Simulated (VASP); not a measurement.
# YRh2 (Fd-3m) in VASP: single point with PBE

Aim: the single point of YRh2 with PBE.

All numbers are computed with VASP 6.6.1; they aren't measurements. Logs are shortened: lines on timing, memory, paths and dates and some standing lists are left out, and cuts for length are marked.

## (1) The cell of the first run

It takes space group Fd-3m (No. 227, cubic). Conventional cell: a = 7.498 Å, b = 7.498 Å, c = 7.498 Å, α = 90.00°, β = 90.00°, γ = 90.00°. Y (site symmetry -43m) has 12 Rh at 3.11 Å and 4 Y at 3.25 Å as nearest neighbours. Rh (site symmetry -3m) has 6 Rh at 2.65 Å as nearest neighbours.

## (2) Single point, PBE (the database's cell and atoms)

INCAR

```
SYSTEM = YRh2
PREC = Accurate
ENCUT = 520
EDIFF = 1E-6
ISMEAR = 0
SIGMA = 0.1
LREAL = .False.
LASPH = .True.
NELM = 100
ALGO = Fast
ISIF = 2
LWAVE = .False.
LCHARG = .False.
GGA = PE
NBANDS = 50
```

KPOINTS

```
regular mesh
0
Gamma
  8 8 8
  0 0 0
```

POSCAR

```
YRh2
1.0
    0.0000000000      3.7490000000      3.7490000000
    3.7490000000      0.0000000000      3.7490000000
    3.7490000000      3.7490000000      0.0000000000
Y Rh
2 4
Direct
    0.0000000000      0.0000000000      0.0000000000
    0.2500000000      0.2500000000      0.2500000000
    0.6250000000      0.6250000000      0.6250000000
    0.1250000000      0.6250000000      0.6250000000
    0.6250000000      0.6250000000      0.1250000000
    0.6250000000      0.1250000000      0.6250000000
```

Potentials or basis: VASP PAW PBE potentials, release 64 (Y_sv, Rh_pv).

Started as:

```sh
> cat potpaw_PBE.64/Y_sv/POTCAR potpaw_PBE.64/Rh_pv/POTCAR > POTCAR
> mpirun -np 1 vasp_std > vasp.out
```

OUTCAR:

```text
SYSTEM = YRh2
   PREC = Accurate
   ENCUT = 520
   EDIFF = 1E-6
   ISMEAR = 0
   LREAL = .False.
   LASPH = .True.
   NELM = 100
   ISIF = 2
   GGA = PE

 ion  position               nearest neighbor table
   1  0.000  0.000  0.000-   3 3.11   5 3.11   6 3.11   3 3.11   4 3.11   5 3.11   3 3.11   4 3.11
                             6 3.11   4 3.11   5 3.11   6 3.11   2 3.25   2 3.25   2 3.25   2 3.25
   2  0.250  0.250  0.250-   4 3.11   5 3.11   6 3.11   3 3.11   4 3.11   6 3.11   3 3.11   4 3.11
                             5 3.11   3 3.11   5 3.11   6 3.11   1 3.25   1 3.25   1 3.25   1 3.25
   3  0.625  0.625  0.625-   4 2.65   5 2.65   6 2.65   5 2.65   6 2.65   4 2.65   1 3.11   2 3.11
                             1 3.11   2 3.11   1 3.11   2 3.11
   4  0.125  0.625  0.625-   3 2.65   5 2.65   6 2.65   3 2.65   5 2.65   6 2.65   2 3.11   1 3.11
                             1 3.11   2 3.11   2 3.11   1 3.11
   5  0.625  0.625  0.125-   3 2.65   3 2.65   4 2.65   6 2.65   6 2.65   4 2.65   1 3.11   2 3.11
                             1 3.11   2 3.11   1 3.11   2 3.11
   6  0.625  0.125  0.625-   3 2.65   5 2.65   3 2.65   4 2.65   5 2.65   4 2.65   2 3.11   1 3.11
                             2 3.11   2 3.11   1 3.11   1 3.11

  LATTYP: Found a face centered cubic cell.
 ALAT       =     7.4980000000

  Lattice vectors:

 A1 = (   0.0000000000,   3.7490000000,   3.7490000000)
 A2 = (   3.7490000000,   0.0000000000,   3.7490000000)
 A3 = (   3.7490000000,   3.7490000000,   0.0000000000)

Analysis of symmetry for initial positions (statically):
=====================================================================
 Subroutine PRICEL returns:
 Original cell was already a primitive cell.

 Routine SETGRP: Setting up the symmetry group for a
 face centered cubic supercell.

 Subroutine GETGRP returns: Found 48 space group operations
 (whereof 24 operations were pure point group operations)
 out of a pool of 48 trial point group operations.

The static configuration has the point symmetry T_d .
 The point group associated with its full space group is O_h .

Analysis of symmetry for dynamics (positions and initial velocities):
=====================================================================
 Subroutine PRICEL returns:
 Original cell was already a primitive cell.

 Routine SETGRP: Setting up the symmetry group for a
 face centered cubic supercell.

 Subroutine GETGRP returns: Found 48 space group operations
 (whereof 24 operations were pure point group operations)
 out of a pool of 48 trial point group operations.

The dynamic configuration has the point symmetry T_d .
 The point group associated with its full space group is O_h .

 Subroutine INISYM returns: Found 48 space group operations
 (whereof 24 operations are pure point group operations),
 and found     1 'primitive' translations

----------------------------------------------------------------------------------------

                                     Primitive cell

  volume of cell :     105.3844

  direct lattice vectors                    reciprocal lattice vectors
     0.000000000  3.749000000  3.749000000    -0.133368898  0.133368898  0.133368898
     3.749000000  0.000000000  3.749000000     0.133368898 -0.133368898  0.133368898
     3.749000000  3.749000000  0.000000000     0.133368898  0.133368898 -0.133368898

  length of vectors
     5.301886645  5.301886645  5.301886645     0.231001708  0.231001708  0.231001708

  position of ions in fractional coordinates (direct lattice)
     0.000000000  0.000000000  0.000000000
     0.250000000  0.250000000  0.250000000
     0.625000000  0.625000000  0.625000000
     0.125000000  0.625000000  0.625000000
     0.625000000  0.625000000  0.125000000
     0.625000000  0.125000000  0.625000000

  ion indices of the primitive-cell ions
   primitive index   ion index
                 1           1
                 2           2
                 3           3
                 4           4
                 5           5
                 6           6

----------------------------------------------------------------------------------------

 KPOINTS: regular mesh

Automatic generation of k-mesh.
 Grid dimensions read from file:
 generate k-points for:    8    8    8

 Generating k-lattice:

  Cartesian coordinates                     Fractional coordinates (reciprocal lattice)
    -0.016671112  0.016671112  0.016671112     0.125000000  0.000000000  0.000000000
     0.016671112 -0.016671112  0.016671112     0.000000000  0.125000000  0.000000000
     0.016671112  0.016671112 -0.016671112     0.000000000  0.000000000  0.125000000

  Length of vectors
     0.028875214  0.028875214  0.028875214

  Shift w.r.t. Gamma in fractional coordinates (k-lattice)
     0.000000000  0.000000000  0.000000000

 Subroutine IBZKPT returns following result:
 ===========================================

 Found     29 irreducible k-points:

 Following reciprocal coordinates:
            Coordinates               Weight
  0.000000  0.000000  0.000000      1.000000
  0.125000  0.000000  0.000000      8.000000
  0.250000  0.000000  0.000000      8.000000
  0.375000  0.000000  0.000000      8.000000
  0.500000  0.000000  0.000000      4.000000
  0.125000  0.125000  0.000000      6.000000
[... 16 lines left out ...]
  0.500000  0.250000  0.125000     48.000000
 -0.375000  0.250000  0.125000     24.000000
 [... further k-points ...]
   k-points           NKPTS =     29   k-points in BZ     NKDIM =     29   number of bands    NBANDS=     50
   number of dos      NEDOS =    301   number of ions     NIONS =      6
   total plane-waves  NPLWV =  64000
   dimension x,y,z NGX =    40 NGY =   40 NGZ =   40
   dimension x,y,z NGXF=    80 NGYF=   80 NGZF=   80
   ions per type =               2   4
   NGX,Y,Z   is equivalent  to a cutoff of  12.54, 12.54, 12.54 a.u.
   NGXF,Y,Z  is equivalent  to a cutoff of  25.08, 25.08, 25.08 a.u.
 SYSTEM =  YRh2
   PREC   = accura    normal or accurate (medium, high low for compatibility)
   ISTART =      0    job   : 0-new  1-cont  2-samecut
   ICHARG =      2    charge: 1-file 2-atom 10-const
   ISPIN  =      1    spin polarized calculation?
   LNONCOLLINEAR =      F non collinear calculations
   LSORBIT =      F    spin-orbit coupling
   LASPH  =      T    aspherical Exc in radial PAW
   ENCUT  =  520.0 eV  38.22 Ry    6.18 a.u.   9.86  9.86  9.86*2*pi/ulx,y,z
   NELM   =    100;   NELMIN=  2; NELMDL= -5     # of ELM steps
   EDIFF  = 0.1E-05   stopping-criterion for ELM
   LREAL  =      F    real-space projection
   EDIFFG = 0.1E-04   stopping-criterion for IOM
   NSW    =      0    number of steps for IOM
   IBRION =     -1    ionic relax: 0-MD 1-quasi-New 2-CG
   NFREE  =      0    steps in history (QN), initial steepest desc. (CG)
   ISIF   =      2    stress and relaxation
   ISYM   =      2    0-nonsym 1-usesym 2-fastsym
   POTIM  = 0.5000    time-step for ionic-motion
   TEBEG  =    0.0;   TEEND  =   0.0 temperature during run
   PSTRESS=    0.0 pullay stress
   NELECT =      82.0000    total number of electrons
   NUPDOWN=      -1.0000    fix difference up-down
   EMIN   =  10.00;   EMAX   =-10.00  energy-range for DOS
   EFERMI =   0.00;   METHOD = LEGACY
   ISMEAR =     0;   SIGMA  =   0.10  broadening in eV -4-tet -1-fermi 0-gaus
   EFERMI_NEDOS =   21; number of points for ismear=-14 and -15
   IALGO  =     68    algorithm
   IMIX   =      4    mixing-type and parameters
     AMIX     =   0.40;   BMIX     =  1.00
     AMIX_MAG =   1.60;   BMIX_MAG =  1.00
  volume/ion in A,a.u.               =      17.56       118.53
  Fermi-wavevector in a.u.,A,eV,Ry     =   1.505754  2.845462 30.848420  2.267295
  Thomas-Fermi vector in A             =   2.616561
   LORBIT       =      0    0 simple, 1 ext, 2 COOP (PROOUT), +10 PAW based schemes
   GGA     = PE    functional components
   LHFCALC =     F    Hartree Fock is set to
   AEXX    =    0.0000 exact exchange contribution
   IVDW    =     0    specifies the selected vdW correction
   LEPSILON=     F    determine dielectric tensor
   LRPA    =     F    only Hartree local field effects (RPA)
 non-spin polarized calculation
 RMM-DIIS sequential band-by-band and
 Gauss-broadening in eV      SIGMA  =   0.10
  energy-cutoff  :      520.00
  volume of cell :      105.38
 maximum number of plane-waves:      2874
   NGX = 19   NGY = 19   NGZ = 19

 number of electron      82.0000003 magnetization

 Free energy of the ion-electron system (eV)
  ---------------------------------------------------
  ext. energy  EPLUGINS =         0.00000000
  ---------------------------------------------------
  free energy    TOTEN  =       -46.31302495 eV

  energy without entropy =      -46.30211212  energy(sigma->0) =      -46.30756854

 E-fermi :   8.1679     XC(G=0): -12.3497

 val. band max:        8.1563941617   @ k =   0.2500   0.2500   0.0000
 cond. band min:       8.1816498752   @ k =   0.1250   0.1250   0.0000
 fundamental gap:      0.0252557136
 Fermi energy:         8.1679374375

 k-point     1 :       0.0000    0.0000    0.0000
  band No.  band energies     occupation
      1     -38.5140      2.00000
      2     -38.1167      2.00000
      3     -38.1167      2.00000
      4     -38.1167      2.00000
      5     -37.9791      2.00000
      6     -37.9791      2.00000
[... 42 lines left out ...]
     49      10.6514      0.00000
     50      10.6514      0.00000

 k-point     2 :       0.1250    0.0000    0.0000
  band No.  band energies     occupation
      1     -38.4971      2.00000
      2     -38.1137      2.00000
      3     -38.1092      2.00000
      4     -38.1092      2.00000
      5     -37.9752      2.00000
      6     -37.9752      2.00000
[... 42 lines left out ...]
     49      10.5730      0.00000
     50      11.4567      0.00000

 k-point     3 :       0.2500    0.0000    0.0000
  band No.  band energies     occupation
      1     -38.4533      2.00000
      2     -38.1025      2.00000
      3     -38.0910      2.00000
      4     -38.0910      2.00000
      5     -37.9608      2.00000
      6     -37.9608      2.00000
[... 42 lines left out ...]
     49      10.5597      0.00000
     50      12.0212      0.00000

 k-point     4 :       0.3750    0.0000    0.0000
  band No.  band energies     occupation
      1     -38.4041      2.00000
      2     -38.0775      2.00000
      3     -38.0739      2.00000
      4     -38.0739      2.00000
      5     -37.9300      2.00000
      6     -37.9300      2.00000
[... 999 lines left out ...]
 k-point    23 :       0.5000    0.2500    0.1250
  band No.  band energies     occupation
      1     -38.3615      2.00000
      2     -38.1289      2.00000
      3     -38.0425      2.00000
      4     -38.0370      2.00000
      5     -37.9474      2.00000
      6     -37.9252      2.00000
[... 42 lines left out ...]
     49      10.8696      0.00000
     50      12.4687      0.00000

 k-point    24 :      -0.3750    0.2500    0.1250
  band No.  band energies     occupation
      1     -38.3358      2.00000
      2     -38.1306      2.00000
      3     -38.0346      2.00000
      4     -38.0261      2.00000
      5     -37.9589      2.00000
      6     -37.9032      2.00000
[... 42 lines left out ...]
     49      11.2352      0.00000
     50      11.6621      0.00000

 [... further k-points ...]
[... 5 lines left out ...]
  --------------------------------------------------------------------------------------
  -------------------------------------------------------------------------------------
  Total        1.9793033      1.9793033      1.9793033     -0.0000000     -0.0000000      0.0000000
  in kB       30.0916918     30.0916918     30.0916918     -0.0000000     -0.0000000      0.0000000
  external PRESSURE =      30.0916918 kB  Pullay stress =       0.0000000 kB

 VOLUME and BASIS-vectors are now :
 -----------------------------------------------------------------------------
  energy-cutoff  :      520.00
  volume of cell :      105.38
      direct lattice vectors                 reciprocal lattice vectors
     0.000000000  3.749000000  3.749000000    -0.133368898  0.133368898  0.133368898
     3.749000000  0.000000000  3.749000000     0.133368898 -0.133368898  0.133368898
     3.749000000  3.749000000  0.000000000     0.133368898  0.133368898 -0.133368898

 POSITION                                       TOTAL-FORCE (eV/Angst)
 -----------------------------------------------------------------------------------
      0.00000      0.00000      0.00000         0.000000      0.000000      0.000000
      1.87450      1.87450      1.87450        -0.000000     -0.000000     -0.000000
      4.68625      4.68625      4.68625         0.000000      0.000000     -0.000000
      4.68625      2.81175      2.81175         0.000000      0.000000     -0.000000
      2.81175      2.81175      4.68625         0.000000      0.000000     -0.000000
      2.81175      4.68625      2.81175         0.000000      0.000000     -0.000000
 -----------------------------------------------------------------------------------
    total drift:                                0.000000      0.000000      0.000000

  FREE ENERGIE OF THE ION-ELECTRON SYSTEM (eV)
  ---------------------------------------------------
  free  energy   TOTEN  =       -46.3130249543 eV

  energy  without entropy=      -46.3021121207  energy(sigma->0) =      -46.30756854
```

It took 4.1 min on 1 thread of Intel Xeon Platinum 8488C (Sapphire Rapids), shared host; peak memory 0.33 GiB.

Results:

```
Free energy            : -46.3130 eV
Pressure               : 3.0 GPa
Band gap on the k mesh : none (metal or under the smearing width)
```

Levels at points of the mesh, in eV from the Fermi level:
```tsv
k point	band 38	band 39	band 40	band 41	band 42	band 43	band 44	band 45
(0.00, 0.00, 0.00)	-0.71	-0.45	-0.45	0.46	0.46	0.46	1.42	1.42
(0.50, 0.00, 0.00)	-0.82	-0.82	-0.43	-0.43	1.18	1.18	1.42	1.73
(0.50, 0.50, 0.00)	-1.84	-0.66	-0.66	-0.61	-0.61	0.61	0.61	2.26
```
